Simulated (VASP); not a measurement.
# RbIO3 (R3m) in VASP: further runs

Runs on RbIO3. Level: LDA. Tasks: single point.

Program: VASP 6.6.1. These are calculated values, not measurements. Logs are shortened: lines on timing, memory, paths and dates and some standing lists are left out, and cuts for length are marked.

### Step 1. The cell of the first run

Symmetry: R3m, No. 160, trigonal system. The conventional cell has a = 6.567 Å, b = 6.567 Å, c = 8.102 Å, α = 90.00°, β = 90.00°, γ = 120.00°. Rb (site symmetry 3m) is surrounded by 12 O at 3.18 to 3.46 Å. I (site symmetry 3m) is surrounded by 3 O at 1.87 Å. O (site symmetry m) has 1 I at 1.87 Å as nearest neighbours.

The cell comes from a database or a generator and needn't be the stable form of this composition.

### Step 2. Single point, LDA (strain +0.030 along x and y, +0.030 along z, atoms carried along)

Contents of INCAR:

```
  PREC = Accurate
  ENCUT = 520
  EDIFF = 1E-7
  ISMEAR = 0
  SIGMA = 0.05
  LREAL = False
  LASPH = True
  NELM = 100
  ALGO = Normal
  ISIF = 2
  LWAVE = False
  LCHARG = False
  GGA = CA
  NBANDS = 25
```

Contents of KPOINTS:

```
regular mesh
0
Gamma
  6 6 6
```

Contents of POSCAR:

```
RbIO3
1.0
    3.2833607944      1.8956492385      2.7007740422
   -3.2833607944      1.8956492385      2.7007740422
    0.0000000000     -3.7912984770      2.7007740422
Rb I O
1 1 3
Direct
    0.5156429500      0.5156429500      0.5156429500
    0.0010502000      0.0010502000      0.0010502000
    0.0365325900      0.6019416700      0.0365325900
    0.0365325900      0.0365325900      0.6019416700
    0.6019416700      0.0365325900      0.0365325900
```

Potentials or basis: VASP PAW LDA potentials, release 64 (Rb_sv, I, O).

On the command line:

```bash
$ cat potpaw_LDA.64/Rb_sv/POTCAR potpaw_LDA.64/I/POTCAR potpaw_LDA.64/O/POTCAR > POTCAR
$ mpirun -np 1 vasp_std > vasp.out
```

OUTCAR:

```text
PREC = Accurate
   ENCUT = 520
   EDIFF = 1E-7
   ISMEAR = 0
   LREAL = False
   LASPH = True
   NELM = 100
   ISIF = 2
   GGA = CA

 ion  position               nearest neighbor table
   1  0.516  0.516  0.516-   3 3.18   5 3.18   4 3.18   4 3.31   4 3.31   5 3.31   3 3.31   5 3.31
                             3 3.31   5 3.46   3 3.46   4 3.46   2 3.93   2 3.99   2 3.99   2 3.99
   2  0.001  0.001  0.001-   3 1.87   5 1.87   4 1.87   1 3.93   1 3.99   1 3.99   1 3.99   1 4.07
                             1 4.07   1 4.07   1 4.17
   3  0.037  0.602  0.037-   2 1.87   1 3.18   1 3.31   1 3.31   1 3.46
   4  0.037  0.037  0.602-   2 1.87   1 3.18   1 3.31   1 3.31   1 3.46
   5  0.602  0.037  0.037-   2 1.87   1 3.18   1 3.31   1 3.31   1 3.46

  LATTYP: Found a trigonal (rhomboedric) cell.
 ALAT       =     4.6549032824
 COS(alpha) =     0.0049477451

  Lattice vectors:

 A1 = (   3.2833607944,   1.8956492385,   2.7007740422)
 A2 = (  -3.2833607944,   1.8956492385,   2.7007740422)
 A3 = (   0.0000000000,  -3.7912984770,   2.7007740422)

Analysis of symmetry for initial positions (statically):
=====================================================================
 Subroutine PRICEL returns:
 Original cell was already a primitive cell.

 Routine SETGRP: Setting up the symmetry group for a
 trigonal (rhombohedral) supercell.

 Subroutine GETGRP returns: Found  6 space group operations
 (whereof  6 operations were pure point group operations)
 out of a pool of 12 trial point group operations.

The static configuration has the point symmetry C_3v.

Analysis of symmetry for dynamics (positions and initial velocities):
=====================================================================
 Subroutine PRICEL returns:
 Original cell was already a primitive cell.

 Routine SETGRP: Setting up the symmetry group for a
 trigonal (rhombohedral) supercell.

 Subroutine GETGRP returns: Found  6 space group operations
 (whereof  6 operations were pure point group operations)
 out of a pool of 12 trial point group operations.

The dynamic configuration has the point symmetry C_3v.

 Subroutine INISYM returns: Found  6 space group operations
 (whereof  6 operations are pure point group operations),
 and found     1 'primitive' translations

----------------------------------------------------------------------------------------

                                     Primitive cell

  volume of cell :     100.8593

  direct lattice vectors                    reciprocal lattice vectors
     3.283360794  1.895649238  2.700774042     0.152282990  0.087920625  0.123421407
    -3.283360794  1.895649238  2.700774042    -0.152282990  0.087920625  0.123421407
     0.000000000 -3.791298477  2.700774042     0.000000000 -0.175841251  0.123421407

  length of vectors
     4.654903282  4.654903282  4.654903282     0.214832468  0.214832468  0.214832468

  position of ions in fractional coordinates (direct lattice)
     0.515642950  0.515642950  0.515642950
     0.001050200  0.001050200  0.001050200
     0.036532590  0.601941670  0.036532590
     0.036532590  0.036532590  0.601941670
     0.601941670  0.036532590  0.036532590

  ion indices of the primitive-cell ions
   primitive index   ion index
                 1           1
                 2           2
                 3           3
                 4           4
                 5           5

----------------------------------------------------------------------------------------

 KPOINTS: regular mesh

Automatic generation of k-mesh.
 Grid dimensions read from file:
 generate k-points for:    6    6    6

 Generating k-lattice:

  Cartesian coordinates                     Fractional coordinates (reciprocal lattice)
     0.025380498  0.014653438  0.020570235     0.166666667  0.000000000  0.000000000
    -0.025380498  0.014653438  0.020570235     0.000000000  0.166666667  0.000000000
     0.000000000 -0.029306875  0.020570235     0.000000000  0.000000000  0.166666667

  Length of vectors
     0.035805411  0.035805411  0.035805411

  Shift w.r.t. Gamma in fractional coordinates (k-lattice)
     0.000000000  0.000000000  0.000000000

 Subroutine IBZKPT returns following result:
 ===========================================

 Found     32 irreducible k-points:

 Following reciprocal coordinates:
            Coordinates               Weight
  0.000000  0.000000  0.000000      1.000000
  0.166667  0.000000  0.000000      6.000000
  0.333333  0.000000  0.000000      6.000000
  0.500000  0.000000  0.000000      3.000000
  0.166667  0.166667  0.000000      6.000000
  0.333333  0.166667 -0.000000     12.000000
[... 16 lines left out ...]
  0.500000  0.500000  0.166667      6.000000
 -0.333333  0.500000  0.166667     12.000000
 [... further k-points ...]
   k-points           NKPTS =     32   k-points in BZ     NKDIM =     32   number of bands    NBANDS=     25
   number of dos      NEDOS =    301   number of ions     NIONS =      5
   total plane-waves  NPLWV =  46656
   dimension x,y,z NGX =    36 NGY =   36 NGZ =   36
   dimension x,y,z NGXF=    72 NGYF=   72 NGZF=   72
   ions per type =               1   1   3
   NGX,Y,Z   is equivalent  to a cutoff of  12.86, 12.86, 12.86 a.u.
   NGXF,Y,Z  is equivalent  to a cutoff of  25.71, 25.71, 25.71 a.u.
 SYSTEM =  unknown system
   PREC   = accura    normal or accurate (medium, high low for compatibility)
   ISTART =      0    job   : 0-new  1-cont  2-samecut
   ICHARG =      2    charge: 1-file 2-atom 10-const
   ISPIN  =      1    spin polarized calculation?
   LNONCOLLINEAR =      F non collinear calculations
   LSORBIT =      F    spin-orbit coupling
   LASPH  =      T    aspherical Exc in radial PAW
   ENCUT  =  520.0 eV  38.22 Ry    6.18 a.u.   8.66  8.66  8.66*2*pi/ulx,y,z
   NELM   =    100;   NELMIN=  2; NELMDL= -5     # of ELM steps
   EDIFF  = 0.1E-06   stopping-criterion for ELM
   LREAL  =      F    real-space projection
   EDIFFG = 0.1E-05   stopping-criterion for IOM
   NSW    =      0    number of steps for IOM
   IBRION =     -1    ionic relax: 0-MD 1-quasi-New 2-CG
   NFREE  =      0    steps in history (QN), initial steepest desc. (CG)
   ISIF   =      2    stress and relaxation
   ISYM   =      2    0-nonsym 1-usesym 2-fastsym
   POTIM  = 0.5000    time-step for ionic-motion
   TEBEG  =    0.0;   TEEND  =   0.0 temperature during run
   PSTRESS=    0.0 pullay stress
   NELECT =      34.0000    total number of electrons
   NUPDOWN=      -1.0000    fix difference up-down
   EMIN   =  10.00;   EMAX   =-10.00  energy-range for DOS
   EFERMI =   0.00;   METHOD = LEGACY
   ISMEAR =     0;   SIGMA  =   0.05  broadening in eV -4-tet -1-fermi 0-gaus
   EFERMI_NEDOS =   21; number of points for ismear=-14 and -15
   IALGO  =     38    algorithm
   IMIX   =      4    mixing-type and parameters
     AMIX     =   0.40;   BMIX     =  1.00
     AMIX_MAG =   1.60;   BMIX_MAG =  1.00
  volume/ion in A,a.u.               =      20.17       136.13
  Fermi-wavevector in a.u.,A,eV,Ry     =   1.139364  2.153085 17.662403  1.298150
  Thomas-Fermi vector in A             =   2.276067
   LORBIT       =      0    0 simple, 1 ext, 2 COOP (PROOUT), +10 PAW based schemes
   GGA     = CA    functional components
   LHFCALC =     F    Hartree Fock is set to
   AEXX    =    0.0000 exact exchange contribution
   IVDW    =     0    specifies the selected vdW correction
   LEPSILON=     F    determine dielectric tensor
   LRPA    =     F    only Hartree local field effects (RPA)
 non-spin polarized calculation
 Gauss-broadening in eV      SIGMA  =   0.05
  energy-cutoff  :      520.00
  volume of cell :      100.86
 maximum number of plane-waves:      2747
 NGX is ok and might be reduce to    36
   NGX = 17   NGY = 17   NGZ = 17

 number of electron      33.9999980 magnetization

 Free energy of the ion-electron system (eV)
  ---------------------------------------------------
  ext. energy  EPLUGINS =         0.00000000
  ---------------------------------------------------
  free energy    TOTEN  =       -24.93789617 eV

  energy without entropy =      -24.93789617  energy(sigma->0) =      -24.93789617

 E-fermi :   0.7055     XC(G=0):  -9.2427

 val. band max:        0.5059838493   @ k =   0.5000   0.5000   0.5000
 cond. band min:       3.1329680101   @ k =   0.5000   0.5000   0.5000
 fundamental gap:      2.6269841608
 Fermi energy:         0.7055094275

 k-point     1 :       0.0000    0.0000    0.0000
  band No.  band energies     occupation
      1     -23.5843      2.00000
      2     -18.5942      2.00000
      3     -15.7016      2.00000
      4     -15.7016      2.00000
      5      -8.8958      2.00000
      6      -7.7718      2.00000
[... 17 lines left out ...]
     24       9.3078      0.00000
     25       9.4024      0.00000

 k-point     2 :       0.1667    0.0000    0.0000
  band No.  band energies     occupation
      1     -23.5823      2.00000
      2     -18.5636      2.00000
      3     -15.7526      2.00000
      4     -15.7001      2.00000
      5      -9.1010      2.00000
      6      -7.7833      2.00000
[... 17 lines left out ...]
     24       9.1373      0.00000
     25       9.7454      0.00000

 k-point     3 :       0.3333    0.0000    0.0000
  band No.  band energies     occupation
      1     -23.5784      2.00000
      2     -18.4991      2.00000
      3     -15.8586      2.00000
      4     -15.6970      2.00000
      5      -9.4325      2.00000
      6      -7.7898      2.00000
[... 17 lines left out ...]
     24       9.3226      0.00000
     25      10.4417      0.00000

 k-point     4 :       0.5000    0.0000    0.0000
  band No.  band energies     occupation
      1     -23.5764      2.00000
      2     -18.4649      2.00000
      3     -15.9137      2.00000
      4     -15.6955      2.00000
      5      -9.5717      2.00000
      6      -7.7906      2.00000
[... 17 lines left out ...]
     24       9.7266      0.00000
     25      10.1015      0.00000
[... 477 lines left out ...]
 k-point    22 :      -0.1667    0.3333    0.1667
  band No.  band energies     occupation
      1     -23.5753      2.00000
      2     -18.4309      2.00000
      3     -15.8730      2.00000
      4     -15.7745      2.00000
      5      -9.8092      2.00000
      6      -7.7927      2.00000
[... 17 lines left out ...]
     24       9.5797      0.00000
     25      10.2062      0.00000

 k-point    23 :       0.5000    0.5000    0.1667
  band No.  band energies     occupation
      1     -23.5695      2.00000
      2     -18.2825      2.00000
      3     -15.9740      2.00000
      4     -15.8577      2.00000
      5     -10.4060      2.00000
      6      -7.8193      2.00000
[... 17 lines left out ...]
     24       9.9682      0.00000
     25      10.7154      0.00000

 k-point    24 :      -0.3333    0.5000    0.1667
  band No.  band energies     occupation
      1     -23.5709      2.00000
      2     -18.3208      2.00000
      3     -15.9486      2.00000
      4     -15.8391      2.00000
      5     -10.2614      2.00000
      6      -7.8124      2.00000
[... 17 lines left out ...]
     24       9.9354      0.00000
     25      10.1676      0.00000

 [... further k-points ...]
[... 5 lines left out ...]
  --------------------------------------------------------------------------------------
  -------------------------------------------------------------------------------------
  Total       -5.6998393     -5.6998393     -4.4475446      0.0000000      0.0000000      0.0000000
  in kB      -90.5434632    -90.5434632    -70.6504293      0.0000000      0.0000000      0.0000000
  external PRESSURE =     -83.9124519 kB  Pullay stress =       0.0000000 kB

 VOLUME and BASIS-vectors are now :
 -----------------------------------------------------------------------------
  energy-cutoff  :      520.00
  volume of cell :      100.86
      direct lattice vectors                 reciprocal lattice vectors
     3.283360794  1.895649238  2.700774042     0.152282990  0.087920625  0.123421407
    -3.283360794  1.895649238  2.700774042    -0.152282990  0.087920625  0.123421407
     0.000000000 -3.791298477  2.700774042     0.000000000 -0.175841251  0.123421407

 POSITION                                       TOTAL-FORCE (eV/Angst)
 -----------------------------------------------------------------------------------
      0.00000      0.00000      4.17791         0.000000      0.000000     -0.054756
      0.00000      0.00000      0.00851         0.000000      0.000000     -1.900025
     -1.85644      1.07182      1.82304        -0.922941      0.532860      0.651594
      0.00000     -2.14363      1.82304         0.000000     -1.065720      0.651594
      1.85644      1.07182      1.82304         0.922941      0.532860      0.651594
 -----------------------------------------------------------------------------------
    total drift:                               -0.000000      0.000001      0.000335

  FREE ENERGIE OF THE ION-ELECTRON SYSTEM (eV)
  ---------------------------------------------------
  free  energy   TOTEN  =       -24.9378961714 eV

  energy  without entropy=      -24.9378961714  energy(sigma->0) =      -24.93789617
```

Run time: 43 s. Hardware: 1 thread of AMD EPYC 9R45 (Zen 5), shared host; peak memory 0.19 GiB.

Results:

```
Free energy            : -24.9379 eV
Pressure               : -8.4 GPa
Largest force          : 1.900 eV/Å
Band gap on the k mesh : 2.63 eV, direct
```

Forces in eV/Å, atoms in the order of the input:
```
Rb   0.000  0.000 -0.055
I    0.000  0.000 -1.900
O   -0.923  0.533  0.652
O    0.000 -1.066  0.652
O    0.923  0.533  0.652
```

Caveat: spin-orbit coupling is left out, which moves the levels of the heavy elements; forces of over 1 eV/Å show positions far from the minimum, so gaps and moduli don't describe the material at rest.

### Step 3. Single point, LDA (strain -0.015 along x and y, +0.030 along z, atoms carried along)

Contents of INCAR:

```
PREC     = Accurate       # precision mode
ENCUT    = 520            # plane-wave cutoff, eV
EDIFF    = 1E-6           # SCF threshold, eV
ISMEAR   = 0              # smearing method
SIGMA    = 0.05           # smearing width, eV
LREAL    = F              # projectors in reciprocal space
LASPH    = T              # aspherical terms in the spheres
NELM     = 100            # most SCF steps
ALGO     = Fast           # electronic algorithm
ISIF     = 2              # what is computed and relaxed
LWAVE    = F              # write WAVECAR
LCHARG   = F              # write CHGCAR
NBANDS   = 25             # bands
```

KPOINTS is that of step 2.

Edit POSCAR of step 2 so:

```diff
@@ -2,5 +2,5 @@
 1.0
-    3.2833607944      1.8956492385      2.7007740422
-   -3.2833607944      1.8956492385      2.7007740422
-    0.0000000000     -3.7912984770      2.7007740422
+    3.1399129927      1.8128296116      2.7007740422
+   -3.1399129927      1.8128296116      2.7007740422
+    0.0000000000     -3.6256592232      2.7007740422
 Rb I O
```

Potentials or basis: VASP PAW LDA potentials, release 64 (Rb_sv, I, O).

On the command line:

```bash
$ cat potpaw_LDA.64/Rb_sv/POTCAR potpaw_LDA.64/I/POTCAR potpaw_LDA.64/O/POTCAR > POTCAR
$ mpirun -np 1 vasp_std > vasp.out
```

Run time: 50 s. Hardware: 1 thread of AMD EPYC 9R45 (Zen 5), shared host; peak memory 0.19 GiB.

Results (log left out):

| Item | Value |
| --- | --- |
| Free energy | -25.2139 eV |
| Pressure | -1.6 GPa |
| Largest force | 0.515 eV/Å |
| Band gap on the k mesh | 2.70 eV, direct |

Forces in eV/Å, atoms in the order of the input:
```
Rb   0.000  0.000 -0.073
I    0.000  0.000  0.322
O    0.440 -0.254 -0.083
O    0.000  0.508 -0.083
O   -0.440 -0.254 -0.083
```

Stress tensor (GPa, compression positive):
```
-0.72  0.00  0.00
 0.00 -0.72  0.00
 0.00  0.00 -3.42
```

Levels at points of the mesh, in eV from the valence-band top:
| k point | band 13 | band 14 | band 15 | band 16 | band 17 | band 18 | band 19 | band 20 | band 21 | band 22 |
| --- | --- | --- | --- | --- | --- | --- | --- | --- | --- | --- |
| (0.00, 0.00, 0.00) | -1.61 | -1.32 | -1.14 | -1.14 | -1.00 | 5.35 | 6.71 | 6.71 | 7.12 | 7.12 |
| (0.50, 0.00, 0.00) | -1.88 | -1.40 | -1.27 | -1.08 | -1.07 | 4.24 | 6.24 | 6.92 | 7.51 | 7.90 |
| (0.50, 0.50, 0.00) | -2.15 | -1.30 | -1.26 | -0.65 | -0.49 | 3.36 | 4.14 | 6.34 | 8.20 | 8.30 |
| (0.50, 0.50, 0.50) | -2.31 | -0.91 | -0.91 | -0.53 | 0.00 | 2.70 | 2.70 | 4.42 | 8.72 | 9.52 |

Caveat: spin-orbit coupling is left out, which moves the levels of the heavy elements. A k mesh can miss the band edges.

[end of part 1 of 2]
